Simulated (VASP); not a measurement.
# AgB2 (P6/mmm) in VASP: a series of runs

One crystal, AgB2, is run at these levels: r2SCAN; tasks: single point.

All numbers are computed with VASP 6.6.1; they aren't measurements. Logs are shortened: lines on timing, memory, paths and dates and some standing lists are left out, and cuts for length are marked.

**1. The crystal as given**

The structure is hexagonal, space group P6/mmm (No. 191). Conventional cell: a = 3.000 Å, b = 3.000 Å, c = 3.240 Å, α = 90.00°, β = 90.00°, γ = 120.00°. Ag (site symmetry 6/mmm) is surrounded by 12 B at 2.37 Å. B (site symmetry -6m2) has 3 B at 1.73 Å as nearest neighbours.

**2. Single point, r2SCAN**

INCAR reads:

```
SYSTEM = AgB2
PREC = Accurate
ENCUT = 340
EDIFF = 1E-6
ISMEAR = 0
SIGMA = 0.05
LREAL = .False.
LASPH = .True.
NELM = 100
ALGO = Normal
ISIF = 2
LWAVE = .False.
LCHARG = .False.
METAGGA = R2SCAN
LMIXTAU = .True.
ADDGRID = .False.
```

KPOINTS reads:

```
regular mesh
0
Gamma
  5 5 4
  0 0 0
```

POSCAR reads:

```
AgB2
1.0
    3.0000000000      0.0000000000      0.0000000000
   -1.5000000000      2.5980762114      0.0000000000
    0.0000000000      0.0000000000      3.2400000000
Ag B
1 2
Direct
    0.0000000000      0.0000000000      0.0000000000
    0.6666666667      0.3333333333      0.5000000000
    0.3333333333      0.6666666667      0.5000000000
```

Potentials or basis: VASP PAW PBE potentials, release 64 (Ag, B).

Launch:

```
$ cat potpaw_PBE.64/Ag/POTCAR potpaw_PBE.64/B/POTCAR > POTCAR
$ mpirun -np 1 vasp_std > vasp.out
```

OUTCAR:

```text
SYSTEM = AgB2
   PREC = Accurate
   ENCUT = 340
   EDIFF = 1E-6
   ISMEAR = 0
   LREAL = .False.
   LASPH = .True.
   NELM = 100
   ISIF = 2
   METAGGA = R2SCAN

 Found     15 irreducible k-points:

 Following reciprocal coordinates:
            Coordinates               Weight
  0.000000  0.000000  0.000000      1.000000
  0.200000 -0.000000  0.000000      6.000000
  0.400000 -0.000000  0.000000      6.000000
  0.200000  0.200000  0.000000      6.000000
  0.400000  0.200000  0.000000      6.000000
  0.000000  0.000000  0.250000      2.000000
   k-points           NKPTS =     15   k-points in BZ     NKDIM =     15   number of bands    NBANDS=     12
   number of dos      NEDOS =    301   number of ions     NIONS =      3
   total plane-waves  NPLWV =   6480
   dimension x,y,z NGX =    18 NGY =   18 NGZ =   20
   dimension x,y,z NGXF=    36 NGYF=   36 NGZF=   40
   ions per type =               1   2
   NGX,Y,Z   is equivalent  to a cutoff of   9.97,  9.97, 10.26 a.u.
   NGXF,Y,Z  is equivalent  to a cutoff of  19.95, 19.95, 20.52 a.u.
 SYSTEM =  AgB2
   PREC   = accura    normal or accurate (medium, high low for compatibility)
   ISTART =      0    job   : 0-new  1-cont  2-samecut
   ICHARG =      2    charge: 1-file 2-atom 10-const
   ISPIN  =      1    spin polarized calculation?
   LNONCOLLINEAR =      F non collinear calculations
   LSORBIT =      F    spin-orbit coupling
   LASPH  =      T    aspherical Exc in radial PAW
   ENCUT  =  340.0 eV  24.99 Ry    5.00 a.u.   4.51  4.51  4.87*2*pi/ulx,y,z
   NELM   =    100;   NELMIN=  2; NELMDL= -5     # of ELM steps
   EDIFF  = 0.1E-05   stopping-criterion for ELM
   LREAL  =      F    real-space projection
   EDIFFG = 0.1E-04   stopping-criterion for IOM
   NSW    =      0    number of steps for IOM
   IBRION =     -1    ionic relax: 0-MD 1-quasi-New 2-CG
   NFREE  =      0    steps in history (QN), initial steepest desc. (CG)
   ISIF   =      2    stress and relaxation
   ISYM   =      2    0-nonsym 1-usesym 2-fastsym
   POTIM  = 0.5000    time-step for ionic-motion
   TEBEG  =    0.0;   TEEND  =   0.0 temperature during run
   PSTRESS=    0.0 pullay stress
   NELECT =      17.0000    total number of electrons
   NUPDOWN=      -1.0000    fix difference up-down
   EMIN   =  10.00;   EMAX   =-10.00  energy-range for DOS
   EFERMI =   0.00;   METHOD = LEGACY
   ISMEAR =     0;   SIGMA  =   0.05  broadening in eV -4-tet -1-fermi 0-gaus
   EFERMI_NEDOS =   21; number of points for ismear=-14 and -15
   IALGO  =     38    algorithm
   IMIX   =      4    mixing-type and parameters
     AMIX     =   0.40;   BMIX     =  1.00
     AMIX_MAG =   1.60;   BMIX_MAG =  1.00
  volume/ion in A,a.u.               =       8.42        56.81
  Fermi-wavevector in a.u.,A,eV,Ry     =   1.434779  2.711340 28.008838  2.058591
  Thomas-Fermi vector in A             =   2.554150
   LORBIT       =      0    0 simple, 1 ext, 2 COOP (PROOUT), +10 PAW based schemes
   METAGGA = R2SCAN    functional components
   LHFCALC =     F    Hartree Fock is set to
   AEXX    =    0.0000 exact exchange contribution
   IVDW    =     0    specifies the selected vdW correction
   LEPSILON=     F    determine dielectric tensor
   LRPA    =     F    only Hartree local field effects (RPA)
 non-spin polarized calculation
 Gauss-broadening in eV      SIGMA  =   0.05
  energy-cutoff  :      340.00
  volume of cell :       25.25
 maximum number of plane-waves:       370
 NGX is ok and might be reduce to    18
   NGX =  9   NGY =  9   NGZ =  9

 number of electron      16.9999982 magnetization

 Free energy of the ion-electron system (eV)
  ---------------------------------------------------
  ext. energy  EPLUGINS =         0.00000000
  ---------------------------------------------------
  free energy    TOTEN  =       -33.20882200 eV

  energy without entropy =      -33.20670182  energy(sigma->0) =      -33.20776191

 E-fermi :  10.5296     XC(G=0): -14.2660

 val. band max:       10.4953528884   @ k =   0.4000  -0.0000   0.2500
 cond. band min:      10.6861654501   @ k =   0.2000  -0.0000   0.5000
 fundamental gap:      0.1908125617
 Fermi energy:        10.5295560977

 k-point     1 :       0.0000    0.0000    0.0000
  band No.  band energies     occupation
      1      -4.5012      2.00000
      2       3.3628      2.00000
      3       3.7995      2.00000
      4       3.7996      2.00000
      5       5.4351      2.00000
      6       5.4351      2.00000
      7       7.3195      2.00000
      8      11.7400      0.00000
      9      11.7400      0.00000
     10      16.5333      0.00000
     11      16.5333      0.00000
     12      16.7695      0.00000

 k-point     2 :       0.2000   -0.0000    0.0000
  band No.  band energies     occupation
      1      -3.7030      2.00000
      2       3.1434      2.00000
      3       3.6356      2.00000
      4       4.1367      2.00000
      5       4.3075      2.00000
      6       5.3243      2.00000
      7       9.1120      2.00000
      8       9.5677      2.00000
      9       9.7812      2.00000
     10      16.4686      0.00000
     11      17.7889      0.00000
     12      19.1132      0.00000

 k-point     3 :       0.4000   -0.0000    0.0000
  band No.  band energies     occupation
      1      -1.5277      2.00000
      2       1.3394      2.00000
      3       3.2026      2.00000
      4       3.4514      2.00000
      5       5.1503      2.00000
      6       5.5267      2.00000
      7       7.2712      2.00000
      8       7.6101      2.00000
      9      12.8386      0.00000
     10      16.1239      0.00000
     11      16.9121      0.00000
     12      17.8133      0.00000

 k-point     4 :       0.2000    0.2000    0.0000
  band No.  band energies     occupation
      1      -2.2005      2.00000
      2       2.2553      2.00000
      3       3.5175      2.00000
      4       3.5270      2.00000
      5       4.9083      2.00000
      6       4.9948      2.00000
      7       7.4212      2.00000
      8       7.6788      2.00000
      9      12.1758      0.00000
     10      17.0564      0.00000
     11      17.3276      0.00000
     12      19.6827      0.00000

 k-point     5 :       0.4000    0.2000    0.0000
  band No.  band energies     occupation
      1       0.2392      2.00000
      2       0.4838      2.00000
      3       2.6889      2.00000
      4       3.3929      2.00000
      5       4.4976      2.00000
      6       5.9172      2.00000
      7       6.2865      2.00000
      8       7.0018      2.00000
      9      14.9525      0.00000
     10      15.3056      0.00000
     11      18.2794      0.00000
     12      19.7494      0.00000

 k-point     6 :       0.0000    0.0000    0.2500
  band No.  band energies     occupation
      1      -3.7020      2.00000
      2       2.5267      2.00000
      3       4.0914      2.00000
      4       4.0915      2.00000
      5       5.0216      2.00000
      6       5.0216      2.00000
      7       6.0410      2.00000
      8      11.0550      0.00000
      9      11.0550      0.00000
     10      18.1024      0.00000
     11      18.1024      0.00000
     12      18.1588      0.00000

 [... further k-points ...]
[... 5 lines left out ...]
  --------------------------------------------------------------------------------------
  -------------------------------------------------------------------------------------
  Total        6.2363284      6.2363284     12.5866997      0.0000000      0.0000000      0.0000000
  in kB      395.6593257    395.6593257    798.5540214      0.0000000      0.0000000      0.0000000
  external PRESSURE =     529.9575576 kB  Pullay stress =       0.0000000 kB

 VOLUME and BASIS-vectors are now :
 -----------------------------------------------------------------------------
  energy-cutoff  :      340.00
  volume of cell :       25.25
      direct lattice vectors                 reciprocal lattice vectors
     3.000000000  0.000000000  0.000000000     0.333333333  0.192450090  0.000000000
    -1.500000000  2.598076211  0.000000000     0.000000000  0.384900179  0.000000000
     0.000000000  0.000000000  3.240000000     0.000000000  0.000000000  0.308641975

 POSITION                                       TOTAL-FORCE (eV/Angst)
 -----------------------------------------------------------------------------------
      0.00000      0.00000      0.00000        -0.000000      0.000000      0.000000
      1.50000      0.86603      1.62000        -0.000000      0.000000      0.000000
     -0.00000      1.73205      1.62000         0.000000     -0.000000      0.000000
 -----------------------------------------------------------------------------------
    total drift:                               -0.000000      0.000000     -0.000000

  FREE ENERGIE OF THE ION-ELECTRON SYSTEM (eV)
  ---------------------------------------------------
  free  energy   TOTEN  =       -33.2088219985 eV

  energy  without entropy=      -33.2067018240  energy(sigma->0) =      -33.20776191
```

It took 8.7 s on 1 thread of Intel Xeon 6975P-C (Granite Rapids), shared host; peak memory 0.12 GiB.

The run converged, but some of its settings lie outside the range that counts as converged, so its numbers aren't taken as properties of the crystal.

What came out:

```yaml
Free_energy: -33.2088 eV
Band_gap_on_the_k_mesh: none (metal or under the smearing width)
```

Caveat: the k mesh is coarse (spacing up to 0.48 Å⁻¹), so the values aren't converged; the cutoff is under 1.25 times the usual one of these potentials, so pressure, stress and relaxed cells hold a basis-set (Pulay) error; the pressure on the cell as given is tens of GPa; the PAW data sets were made with another functional, which shifts forces and pressure a little.

**3. Single point, r2SCAN**

INCAR is that of step 2.

KPOINTS is that of step 2.

POSCAR reads:

```
AgB2
1.0
    3.0000000000      0.0000000000      0.0000000000
   -1.5000000000      2.5980762114      0.0000000000
    0.0000000000      0.0000000000      3.2400000000
Ag B
1 2
Direct
    0.0172000000      0.0014340000     -0.0107780000
    0.6537670000      0.3220700000      0.4709270000
    0.3421410000      0.7037590000      0.5156140000
```

Potentials or basis: VASP PAW PBE potentials, release 64 (Ag, B).

Launch:

```
$ cat potpaw_PBE.64/Ag/POTCAR potpaw_PBE.64/B/POTCAR > POTCAR
$ mpirun -np 1 vasp_std > vasp.out
```

It took 18 s on 1 thread of Intel Xeon 6975P-C (Granite Rapids), shared host; peak memory 0.12 GiB.

These settings aren't checked as converged: the numbers below hold their error.

Results:

```
Free energy            : -33.0195 eV
Largest force          : 2.257 eV/Å
Band gap on the k mesh : none (metal or under the smearing width)
```

Caveat: the k mesh is coarse (spacing up to 0.48 Å⁻¹), so the values aren't converged; the cutoff is under 1.25 times the usual one of these potentials, so pressure, stress and relaxed cells hold a basis-set (Pulay) error; the PAW data sets were made with another functional, which shifts forces and pressure a little.

**4. Single point, r2SCAN**

Changes to INCAR since step 3:

```diff
@@ -2,3 +2,3 @@
 PREC = Accurate
-ENCUT = 340
+ENCUT = 650
 EDIFF = 1E-6
```

KPOINTS reads:

```
regular mesh
0
Gamma
  4 4 3
  0 0 0
```

POSCAR reads:

```
AgB2
1.0
    3.0000000000      0.0000000000      0.0000000000
   -1.5000000000      2.5980762114      0.0000000000
    0.0000000000      0.0000000000      3.2400000000
Ag B
1 2
Direct
    0.0000000000      0.0000000000      0.0000000000
    0.6666666667      0.3333333333      0.5000000000
    0.3333333333      0.6666666667      0.5000000000
```

Potentials or basis: VASP PAW PBE potentials, release 64 (Ag, B).

Launch:

```
$ cat potpaw_PBE.64/Ag/POTCAR potpaw_PBE.64/B/POTCAR > POTCAR
$ mpirun -np 1 vasp_std > vasp.out
```

OUTCAR:

```text
SYSTEM = AgB2
   PREC = Accurate
   ENCUT = 650
   EDIFF = 1E-6
   ISMEAR = 0
   LREAL = .False.
   LASPH = .True.
   NELM = 100
   ISIF = 2
   METAGGA = R2SCAN

 Found      8 irreducible k-points:

 Following reciprocal coordinates:
            Coordinates               Weight
  0.000000  0.000000  0.000000      1.000000
  0.250000 -0.000000  0.000000      6.000000
  0.500000 -0.000000  0.000000      3.000000
  0.250000  0.250000  0.000000      6.000000
  0.000000  0.000000  0.333333      2.000000
  0.250000 -0.000000  0.333333     12.000000
   k-points           NKPTS =      8   k-points in BZ     NKDIM =      8   number of bands    NBANDS=     12
   number of dos      NEDOS =    301   number of ions     NIONS =      3
   total plane-waves  NPLWV =  21952
   dimension x,y,z NGX =    28 NGY =   28 NGZ =   28
   dimension x,y,z NGXF=    56 NGYF=   56 NGZF=   56
   ions per type =               1   2
   NGX,Y,Z   is equivalent  to a cutoff of  15.52, 15.52, 14.37 a.u.
   NGXF,Y,Z  is equivalent  to a cutoff of  31.03, 31.03, 28.73 a.u.
 SYSTEM =  AgB2
   PREC   = accura    normal or accurate (medium, high low for compatibility)
   ISTART =      0    job   : 0-new  1-cont  2-samecut
   ICHARG =      2    charge: 1-file 2-atom 10-const
   ISPIN  =      1    spin polarized calculation?
   LNONCOLLINEAR =      F non collinear calculations
   LSORBIT =      F    spin-orbit coupling
   LASPH  =      T    aspherical Exc in radial PAW
   ENCUT  =  650.0 eV  47.77 Ry    6.91 a.u.   6.24  6.24  6.74*2*pi/ulx,y,z
   NELM   =    100;   NELMIN=  2; NELMDL= -5     # of ELM steps
   EDIFF  = 0.1E-05   stopping-criterion for ELM
   LREAL  =      F    real-space projection
   EDIFFG = 0.1E-04   stopping-criterion for IOM
   NSW    =      0    number of steps for IOM
   IBRION =     -1    ionic relax: 0-MD 1-quasi-New 2-CG
   NFREE  =      0    steps in history (QN), initial steepest desc. (CG)
   ISIF   =      2    stress and relaxation
   ISYM   =      2    0-nonsym 1-usesym 2-fastsym
   POTIM  = 0.5000    time-step for ionic-motion
   TEBEG  =    0.0;   TEEND  =   0.0 temperature during run
   PSTRESS=    0.0 pullay stress
   NELECT =      17.0000    total number of electrons
   NUPDOWN=      -1.0000    fix difference up-down
   EMIN   =  10.00;   EMAX   =-10.00  energy-range for DOS
   EFERMI =   0.00;   METHOD = LEGACY
   ISMEAR =     0;   SIGMA  =   0.05  broadening in eV -4-tet -1-fermi 0-gaus
   EFERMI_NEDOS =   21; number of points for ismear=-14 and -15
   IALGO  =     38    algorithm
   IMIX   =      4    mixing-type and parameters
     AMIX     =   0.40;   BMIX     =  1.00
     AMIX_MAG =   1.60;   BMIX_MAG =  1.00
  volume/ion in A,a.u.               =       8.42        56.81
  Fermi-wavevector in a.u.,A,eV,Ry     =   1.434779  2.711340 28.008838  2.058591
  Thomas-Fermi vector in A             =   2.554150
   LORBIT       =      0    0 simple, 1 ext, 2 COOP (PROOUT), +10 PAW based schemes
   METAGGA = R2SCAN    functional components
   LHFCALC =     F    Hartree Fock is set to
   AEXX    =    0.0000 exact exchange contribution
   IVDW    =     0    specifies the selected vdW correction
   LEPSILON=     F    determine dielectric tensor
   LRPA    =     F    only Hartree local field effects (RPA)
 non-spin polarized calculation
 Gauss-broadening in eV      SIGMA  =   0.05
  energy-cutoff  :      650.00
  volume of cell :       25.25
 maximum number of plane-waves:       960
 NGX is ok and might be reduce to    28
   NGX = 13   NGY = 13   NGZ = 13

 number of electron      17.0000003 magnetization

 Free energy of the ion-electron system (eV)
  ---------------------------------------------------
  ext. energy  EPLUGINS =         0.00000000
  ---------------------------------------------------
  free energy    TOTEN  =       -32.99843317 eV

  energy without entropy =      -32.99120107  energy(sigma->0) =      -32.99481712

 E-fermi :  10.4521     XC(G=0): -14.2711

 val. band max:       10.4313516983   @ k =   0.2500  -0.0000   0.3333
 cond. band min:      10.5057684756   @ k =   0.5000  -0.0000   0.3333
 fundamental gap:      0.0744167773
 Fermi energy:        10.4521102076

 k-point     1 :       0.0000    0.0000    0.0000
  band No.  band energies     occupation
      1      -4.5304      2.00000
      2       3.3960      2.00000
      3       3.8221      2.00000
      4       3.8221      2.00000
      5       5.4655      2.00000
      6       5.4655      2.00000
      7       7.2841      2.00000
      8      11.7031      0.00000
      9      11.7031      0.00000
     10      16.4923      0.00000
     11      16.4923      0.00000
     12      16.7919      0.00000
[... 61 lines left out ...]
 k-point     6 :       0.2500   -0.0000    0.3333
  band No.  band energies     occupation
      1      -2.2999      2.00000
      2       2.3639      2.00000
      3       3.6826      2.00000
      4       3.9959      2.00000
      5       4.0667      2.00000
      6       5.1437      2.00000
      7       6.5672      2.00000
      8       9.3824      2.00000
      9      10.4314      1.44289
     10      16.3269      0.00000
     11      17.8555      0.00000
     12      21.7686      0.00000

 [... further k-points ...]
[... 5 lines left out ...]
  --------------------------------------------------------------------------------------
  -------------------------------------------------------------------------------------
  Total        6.1260423      6.1260423     13.3883225      0.0000000     -0.0000000      0.0000000
  in kB      388.6623068    388.6623068    849.4123972      0.0000000     -0.0000000      0.0000000
  external PRESSURE =     542.2456703 kB  Pullay stress =       0.0000000 kB

 VOLUME and BASIS-vectors are now :
 -----------------------------------------------------------------------------
  energy-cutoff  :      650.00
  volume of cell :       25.25
      direct lattice vectors                 reciprocal lattice vectors
     3.000000000  0.000000000  0.000000000     0.333333333  0.192450090  0.000000000
    -1.500000000  2.598076211  0.000000000     0.000000000  0.384900179  0.000000000
     0.000000000  0.000000000  3.240000000     0.000000000  0.000000000  0.308641975

 POSITION                                       TOTAL-FORCE (eV/Angst)
 -----------------------------------------------------------------------------------
      0.00000      0.00000      0.00000         0.000000      0.000000     -0.000000
      1.50000      0.86603      1.62000        -0.000000      0.000000      0.000000
     -0.00000      1.73205      1.62000         0.000000     -0.000000     -0.000000
 -----------------------------------------------------------------------------------
    total drift:                               -0.000000      0.000000      0.000000

  FREE ENERGIE OF THE ION-ELECTRON SYSTEM (eV)
  ---------------------------------------------------
  free  energy   TOTEN  =       -32.9984331665 eV

  energy  without entropy=      -32.9912010655  energy(sigma->0) =      -32.99481712
```

stdout:

```text
POSCAR found type information on POSCAR AgB
 POSCAR found :  2 types and       3 ions
 scaLAPACK will be used
 -----------------------------------------------------------------------------
|                                                                             |
|                                                                             |
|     You enforced a specific xc type in the INCAR file but a different       |
|     I HOPE YOU KNOW WHAT YOU ARE DOING!                                     |
|                                                                             |
 -----------------------------------------------------------------------------

 LDA part: xc-table for (None), standard interpolation
 POSCAR, INCAR and KPOINTS ok, starting setup
 FFT: planning ... GRIDC
 FFT: planning ... GRID_SOFT
 FFT: planning ... GRID
 WAVECAR not read
 entering main loop
```

Run time: 13 s. Hardware: 1 thread of Intel Xeon 6975P-C (Granite Rapids), shared host; peak memory 0.16 GiB.

The run converged, but some of its settings lie outside the range that counts as converged, so its numbers aren't taken as properties of the crystal.

Results:

```yaml
Free_energy: -32.9984 eV
Pressure: 54.2 GPa
Band_gap_on_the_k_mesh: none (metal or under the smearing width)
```

Caveat: the k mesh is coarse (spacing up to 0.65 Å⁻¹), so the values aren't converged; the pressure on the cell as given is tens of GPa; the PAW data sets were made with another functional, which shifts forces and pressure a little.
